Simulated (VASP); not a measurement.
# Ca2GeN2 (Immm) in VASP: a series of runs

The runs below take Ca2GeN2 through single point, with PBE.

Everything below comes from runs of VASP 6.6.1. Logs are shortened: lines on timing, memory, paths and dates and some standing lists are left out, and cuts for length are marked.

### 1 The cell of the first run

The structure is orthorhombic, space group Immm (No. 71). Conventional cell: a = 3.242 Å, b = 5.828 Å, c = 7.639 Å, α = 90.00°, β = 90.00°, γ = 90.00°. Within 3.5 Å of Ca (site symmetry mm2) lie 6 N at 2.65 to 2.76 Å and 7 Ca at 2.85 to 3.47 Å and 4 Ge at 2.89 to 3.24 Å. Within 2.9 Å of Ge (site symmetry mmm) lie 4 N at 2.12 Å and 4 Ca at 2.89 Å. N (site symmetry m2m) has 2 Ge at 2.12 Å and 6 Ca at 2.65 to 2.76 Å and 1 N at 2.74 Å within 2.8 Å.

The cell was generated, and may not be a known phase.

### 2 Single point, PBE

File INCAR:

```
SYSTEM = Ca2GeN2
ALGO = Normal
EDIFF = 1E-6
ENCUT = 600
GGA = PE
GGA_COMPAT = .False.
ISIF = 2
ISMEAR = 0
LASPH = .True.
LCHARG = .True.
LELF = .True.
LREAL = .False.
LVHAR = .True.
LWAVE = .False.
NBANDS = 30
NELM = 120
PREC = Accurate
SIGMA = 0.15
```

File KPOINTS:

```
k-points
0
Gamma
  4 4 4
  0 0 0
```

File POSCAR:

```
Ca2GeN2
1.0
   -1.6207904172      2.9138634699      3.8197423575
    1.6207904172     -2.9138634699      3.8197423575
    1.6207904172      2.9138634699     -3.8197423575
Ca Ge N
2 1 2
Direct
    0.3137272807      0.8137272807      0.5000000000
    0.6862727193      0.1862727193      0.5000000000
    0.0000000000      0.0000000000      0.0000000000
    0.7646701767      0.5000000000      0.2646701767
    0.2353298233      0.5000000000      0.7353298233
```

Potentials or basis: VASP PAW PBE potentials, release 64 (Ca_sv, Ge_d, N).

Launch:

```sh
cat potpaw_PBE.64/Ca_sv/POTCAR potpaw_PBE.64/Ge_d/POTCAR potpaw_PBE.64/N/POTCAR > POTCAR
mpirun -np 1 vasp_std > vasp.out
```

OUTCAR:

```text
SYSTEM = Ca2GeN2
   EDIFF = 1E-6
   ENCUT = 600
   GGA = PE
   ISIF = 2
   ISMEAR = 0
   LASPH = .True.
   LREAL = .False.
   NELM = 120
   PREC = Accurate

 ion  position               nearest neighbor table
   1  0.314  0.814  0.500-   2 2.85   3 2.89   3 2.89
   2  0.686  0.186  0.500-   1 2.85   3 2.89   3 2.89
   3  0.000  0.000  0.000-   5 2.12   4 2.12   5 2.12   4 2.12   2 2.89   1 2.89   2 2.89   1 2.89

   4  0.765  0.500  0.265-   3 2.12   3 2.12
   5  0.235  0.500  0.735-   3 2.12   3 2.12

  LATTYP: Found a body centered orthorhombic cell.
 ALAT       =     3.2415808344
 B/A-ratio  =     1.7978039844
 C/A-ratio  =     2.3567157832

  Lattice vectors:

 A1 = (  -1.6207904172,   2.9138634699,   3.8197423575)
 A2 = (   1.6207904172,  -2.9138634699,   3.8197423575)
 A3 = (   1.6207904172,   2.9138634699,  -3.8197423575)

Analysis of symmetry for initial positions (statically):
=====================================================================
 Subroutine PRICEL returns:
 Original cell was already a primitive cell.

 Routine SETGRP: Setting up the symmetry group for a
 body centered orthorhombic supercell.

 Subroutine GETGRP returns: Found  8 space group operations
 (whereof  8 operations were pure point group operations)
 out of a pool of  8 trial point group operations.

The static configuration has the point symmetry D_2h.

Analysis of symmetry for dynamics (positions and initial velocities):
=====================================================================
 Subroutine PRICEL returns:
 Original cell was already a primitive cell.

 Routine SETGRP: Setting up the symmetry group for a
 body centered orthorhombic supercell.

 Subroutine GETGRP returns: Found  8 space group operations
 (whereof  8 operations were pure point group operations)
 out of a pool of  8 trial point group operations.

The dynamic configuration has the point symmetry D_2h.

 Subroutine INISYM returns: Found  8 space group operations
 (whereof  8 operations are pure point group operations),
 and found     1 'primitive' translations

----------------------------------------------------------------------------------------

                                     Primitive cell

  volume of cell :      72.1589

  direct lattice vectors                    reciprocal lattice vectors
    -1.620790417  2.913863470  3.819742358     0.000000000  0.171593489  0.130898881
     1.620790417 -2.913863470  3.819742358     0.308491459  0.000000000  0.130898881
     1.620790417  2.913863470 -3.819742358     0.308491459  0.171593489  0.000000000

  length of vectors
     5.070305077  5.070305077  5.070305077     0.215821321  0.335114155  0.353003266

  position of ions in fractional coordinates (direct lattice)
     0.313727281  0.813727281  0.500000000
     0.686272719  0.186272719  0.500000000
     0.000000000  0.000000000  0.000000000
     0.764670177  0.500000000  0.264670177
     0.235329823  0.500000000  0.735329823

  ion indices of the primitive-cell ions
   primitive index   ion index
                 1           1
                 2           2
                 3           3
                 4           4
                 5           5

----------------------------------------------------------------------------------------

 KPOINTS: k-points

Automatic generation of k-mesh.
 Grid dimensions read from file:
 generate k-points for:    4    4    4

 Generating k-lattice:

  Cartesian coordinates                     Fractional coordinates (reciprocal lattice)
     0.000000000  0.042898372  0.032724720     0.250000000 -0.000000000  0.000000000
     0.077122865  0.000000000  0.032724720    -0.000000000  0.250000000  0.000000000
     0.077122865  0.042898372  0.000000000     0.000000000  0.000000000  0.250000000

  Length of vectors
     0.053955330  0.083778539  0.088250816

  Shift w.r.t. Gamma in fractional coordinates (k-lattice)
     0.000000000  0.000000000  0.000000000

 Subroutine IBZKPT returns following result:
 ===========================================

 Found     18 irreducible k-points:

 Following reciprocal coordinates:
            Coordinates               Weight
  0.000000  0.000000  0.000000      1.000000
  0.250000 -0.000000  0.000000      4.000000
  0.500000 -0.000000  0.000000      2.000000
 -0.000000  0.250000  0.000000      4.000000
  0.250000  0.250000  0.000000      8.000000
  0.500000  0.250000  0.000000      8.000000
[... 10 lines left out ...]
 -0.250000 -0.250000  0.250000      2.000000
  0.500000  0.500000  0.500000      1.000000
   k-points           NKPTS =     18   k-points in BZ     NKDIM =     18   number of bands    NBANDS=     30
   number of dos      NEDOS =    301   number of ions     NIONS =      5
   total plane-waves  NPLWV =  74088
   dimension x,y,z NGX =    42 NGY =   42 NGZ =   42
   dimension x,y,z NGXF=    84 NGYF=   84 NGZF=   84
   ions per type =               2   1   2
   NGX,Y,Z   is equivalent  to a cutoff of  13.77, 13.77, 13.77 a.u.
   NGXF,Y,Z  is equivalent  to a cutoff of  27.54, 27.54, 27.54 a.u.
 SYSTEM =  Ca2GeN2
   PREC   = accura    normal or accurate (medium, high low for compatibility)
   ISTART =      0    job   : 0-new  1-cont  2-samecut
   ICHARG =      2    charge: 1-file 2-atom 10-const
   ISPIN  =      1    spin polarized calculation?
   LNONCOLLINEAR =      F non collinear calculations
   LSORBIT =      F    spin-orbit coupling
   LASPH  =      T    aspherical Exc in radial PAW
   ENCUT  =  600.0 eV  44.10 Ry    6.64 a.u.  10.13 10.13 10.13*2*pi/ulx,y,z
   NELM   =    120;   NELMIN=  2; NELMDL= -5     # of ELM steps
   EDIFF  = 0.1E-05   stopping-criterion for ELM
   LREAL  =      F    real-space projection
   EDIFFG = 0.1E-04   stopping-criterion for IOM
   NSW    =      0    number of steps for IOM
   IBRION =     -1    ionic relax: 0-MD 1-quasi-New 2-CG
   NFREE  =      0    steps in history (QN), initial steepest desc. (CG)
   ISIF   =      2    stress and relaxation
   ISYM   =      2    0-nonsym 1-usesym 2-fastsym
   POTIM  = 0.5000    time-step for ionic-motion
   TEBEG  =    0.0;   TEEND  =   0.0 temperature during run
   PSTRESS=    0.0 pullay stress
   NELECT =      44.0000    total number of electrons
   NUPDOWN=      -1.0000    fix difference up-down
   EMIN   =  10.00;   EMAX   =-10.00  energy-range for DOS
   EFERMI =   0.00;   METHOD = LEGACY
   ISMEAR =     0;   SIGMA  =   0.15  broadening in eV -4-tet -1-fermi 0-gaus
   EFERMI_NEDOS =   21; number of points for ismear=-14 and -15
   IALGO  =     38    algorithm
   IMIX   =      4    mixing-type and parameters
     AMIX     =   0.40;   BMIX     =  1.00
     AMIX_MAG =   1.60;   BMIX_MAG =  1.00
  volume/ion in A,a.u.               =      14.43        97.39
  Fermi-wavevector in a.u.,A,eV,Ry     =   1.388233  2.623380 26.221022  1.927191
  Thomas-Fermi vector in A             =   2.512379
   LORBIT       =      0    0 simple, 1 ext, 2 COOP (PROOUT), +10 PAW based schemes
   GGA     = PE    functional components
   LHFCALC =     F    Hartree Fock is set to
   AEXX    =    0.0000 exact exchange contribution
   IVDW    =     0    specifies the selected vdW correction
   LEPSILON=     F    determine dielectric tensor
   LRPA    =     F    only Hartree local field effects (RPA)
 non-spin polarized calculation
 Gauss-broadening in eV      SIGMA  =   0.15
  energy-cutoff  :      600.00
  volume of cell :       72.16
 maximum number of plane-waves:      2438
 NGX is ok and might be reduce to    42
   NGX = 21   NGY = 21   NGZ = 21

 number of electron      43.9999995 magnetization

 Free energy of the ion-electron system (eV)
  ---------------------------------------------------
  ext. energy  EPLUGINS =         0.00000000
  ---------------------------------------------------
  free energy    TOTEN  =       -26.11760123 eV

  energy without entropy =      -26.09893239  energy(sigma->0) =      -26.10826681

 E-fermi :   6.0095     XC(G=0): -10.9898

 val. band max:        6.0032183987   @ k =   0.2500  -0.0000   0.0000
 cond. band min:       6.0679861351   @ k =  -0.2500   0.2500   0.2500
 fundamental gap:      0.0647677363
 Fermi energy:         6.0094752238

 k-point     1 :       0.0000    0.0000    0.0000
  band No.  band energies     occupation
      1     -34.7169      2.00000
      2     -34.5720      2.00000
      3     -18.5747      2.00000
      4     -18.5615      2.00000
      5     -18.5602      2.00000
      6     -18.5379      2.00000
[... 22 lines left out ...]
     29      11.2406      0.00000
     30      11.3275      0.00000

 k-point     2 :       0.2500   -0.0000    0.0000
  band No.  band energies     occupation
      1     -34.7060      2.00000
      2     -34.5827      2.00000
      3     -18.5741      2.00000
      4     -18.5616      2.00000
      5     -18.5586      2.00000
      6     -18.5359      2.00000
[... 22 lines left out ...]
     29      10.8515      0.00000
     30      11.2559      0.00000

 k-point     3 :       0.5000   -0.0000    0.0000
  band No.  band energies     occupation
      1     -34.6928      2.00000
      2     -34.5957      2.00000
      3     -18.5738      2.00000
      4     -18.5616      2.00000
      5     -18.5569      2.00000
      6     -18.5340      2.00000
[... 22 lines left out ...]
     29      11.0094      0.00000
     30      11.5466      0.00000

 k-point     4 :      -0.0000    0.2500    0.0000
  band No.  band energies     occupation
      1     -34.6802      2.00000
      2     -34.5583      2.00000
      3     -18.5889      2.00000
      4     -18.5598      2.00000
      5     -18.5367      2.00000
      6     -18.5346      2.00000
[... 418 lines left out ...]
     29      10.3422      0.00000
     30      10.5736      0.00000

 k-point    17 :      -0.2500   -0.2500    0.2500
  band No.  band energies     occupation
      1     -34.6981      2.00000
      2     -34.5903      2.00000
      3     -18.5734      2.00000
      4     -18.5615      2.00000
      5     -18.5569      2.00000
      6     -18.5355      2.00000
[... 22 lines left out ...]
     29      10.2329      0.00000
     30      10.6746      0.00000

 k-point    18 :       0.5000    0.5000    0.5000
  band No.  band energies     occupation
      1     -34.6696      2.00000
      2     -34.6182      2.00000
      3     -18.5729      2.00000
      4     -18.5614      2.00000
      5     -18.5543      2.00000
      6     -18.5330      2.00000
[... 22 lines left out ...]
     29       9.8446      0.00000
     30       9.9111      0.00000

------------------------ aborting loop because EDIFF is reached ----------------------------------------

  FORCE on cell =-STRESS in cart. coord.  units (eV):
  Direction    XX          YY          ZZ          XY          YZ          ZX
  --------------------------------------------------------------------------------------
  -------------------------------------------------------------------------------------
  Total        0.1026989      0.2649503      0.1046586     -0.0000000      0.0000000      0.0000000
  in kB        2.2802700      5.8828103      2.3237826     -0.0000000      0.0000000      0.0000000
  external PRESSURE =       3.4956210 kB  Pullay stress =       0.0000000 kB

 VOLUME and BASIS-vectors are now :
 -----------------------------------------------------------------------------
  energy-cutoff  :      600.00
  volume of cell :       72.16
      direct lattice vectors                 reciprocal lattice vectors
    -1.620790417  2.913863470  3.819742358     0.000000000  0.171593489  0.130898881
     1.620790417 -2.913863470  3.819742358     0.308491459  0.000000000  0.130898881
     1.620790417  2.913863470 -3.819742358     0.308491459  0.171593489  0.000000000

 POSITION                                       TOTAL-FORCE (eV/Angst)
 -----------------------------------------------------------------------------------
      1.62079      0.00000      2.39671        -0.000000      0.000000     -0.008527
      0.00000      2.91386      1.42303        -0.000000     -0.000000      0.008527
      0.00000      0.00000      0.00000         0.000000      0.000000     -0.000000
     -0.00000      1.54243      3.81974         0.000000      0.002335     -0.000000
      1.62079      1.37144      0.00000         0.000000     -0.002335     -0.000000
 -----------------------------------------------------------------------------------
    total drift:                               -0.000000      0.000000      0.000000

  FREE ENERGIE OF THE ION-ELECTRON SYSTEM (eV)
  ---------------------------------------------------
  free  energy   TOTEN  =       -26.1176012295 eV

  energy  without entropy=      -26.0989323910  energy(sigma->0) =      -26.10826681
```

Wall time 66 s (1 thread of Intel Xeon (Emerald Rapids), shared host); peak memory 0.28 GiB.

Results:

```yaml
Free_energy: -26.1176 eV
Pressure: 0.3 GPa
Largest_force: 0.009 eV/Å
Band_gap_on_the_k_mesh: zero (bands 22 and 23 overlap by 1.07 eV)
```

Forces in eV/Å, atoms in the order of the input:
```
Ca   0.000  0.000 -0.009
Ca   0.000  0.000  0.009
Ge   0.000  0.000  0.000
N    0.000  0.002  0.000
N    0.000 -0.002  0.000
```

Stress tensor (GPa, compression positive):
```
0.23 0.00 0.00
0.00 0.59 0.00
0.00 0.00 0.23
```

Caveat: the k points lie up to 0.53 Å⁻¹ apart, too coarse for converged energies and pressures of a metal.

### 3 Single point, PBE

This run uses another cell than the first one, of 15.16 Å³/atom.

File INCAR:

```
ALGO     = Normal         # electronic algorithm
EDIFF    = 1E-6           # SCF threshold, eV
ENCUT    = 600            # plane-wave cutoff, eV
GGA      = PE             # functional
GGA_COMPAT= False        
ISIF     = 2              # what is computed and relaxed
ISMEAR   = 0              # smearing method
LASPH    = True           # aspherical terms in the spheres
LCHARG   = False          # write CHGCAR
LREAL    = False          # projectors in reciprocal space
LWAVE    = False          # write WAVECAR
NBANDS   = 30             # bands
NELM     = 120            # most SCF steps
PREC     = Accurate       # precision mode
SIGMA    = 0.15           # smearing width, eV
```

File KPOINTS:

```
k-points
0
Gamma
  4 4 4
```

File POSCAR:

```
Ca2GeN2
1.0
   -1.6107645376      2.4258865342      4.8481756508
    1.6107645376     -2.4258865342      4.8481756508
    1.6107645376      2.4258865342     -4.8481756508
Ca Ge N
2 1 2
Direct
    0.8318489729      0.3318489729      0.5000000000
    0.1681510271      0.6681510271      0.5000000000
    0.5000000000      0.0000000000      0.5000000000
    0.3550348793      0.3550348793      0.0000000000
    0.6449651207      0.6449651207      0.0000000000
```

Potentials or basis: VASP PAW PBE potentials, release 64 (Ca_sv, Ge_d, N).

Launch:

```sh
cat potpaw_PBE.64/Ca_sv/POTCAR potpaw_PBE.64/Ge_d/POTCAR potpaw_PBE.64/N/POTCAR > POTCAR
mpirun -np 1 vasp_std > vasp.out
```

It took 1.9 min on 1 thread of Intel Xeon (Emerald Rapids), shared host; peak memory 0.35 GiB.

The run converged. Its results:

* Free energy: -26.8586 eV
* Pressure: 0.5 GPa
* Largest force: 0.009 eV/Å
* Band gap on the k mesh: zero (bands 22 and 23 overlap by 0.30 eV)

Forces in eV/Å, atoms in the order of the input:
```
Ca   0.000  0.000 -0.006
Ca   0.000  0.000  0.006
Ge   0.000  0.000  0.000
N    0.000  0.000  0.009
N    0.000  0.000 -0.009
```

Stress tensor (GPa, compression positive):
```
0.01 0.00 0.00
0.00 1.16 0.00
0.00 0.00 0.32
```

Levels at points of the mesh, in eV from the Fermi level:
```tsv
k point	band 20	band 21	band 22	band 23	band 24	band 25
(0.00, 0.00, 0.00)	-2.38	-2.04	-1.84	1.86	2.01	2.68
(0.50, 0.00, 0.00)	-2.50	-1.94	-0.54	-0.17	2.26	2.39
(0.00, 0.50, 0.00)	-1.84	-1.75	-0.60	0.18	1.39	2.83
(0.50, 0.50, 0.00)	-2.66	-1.89	-1.72	0.59	2.90	3.74
(0.50, 0.50, 0.50)	-1.85	-1.77	0.06	0.72	1.49	1.62
```

Caveat: the k points lie up to 0.51 Å⁻¹ apart.

[end of part 1 of 2]

The gap in the log of VASP goes by the Fermi energy; the results here count the filled bands.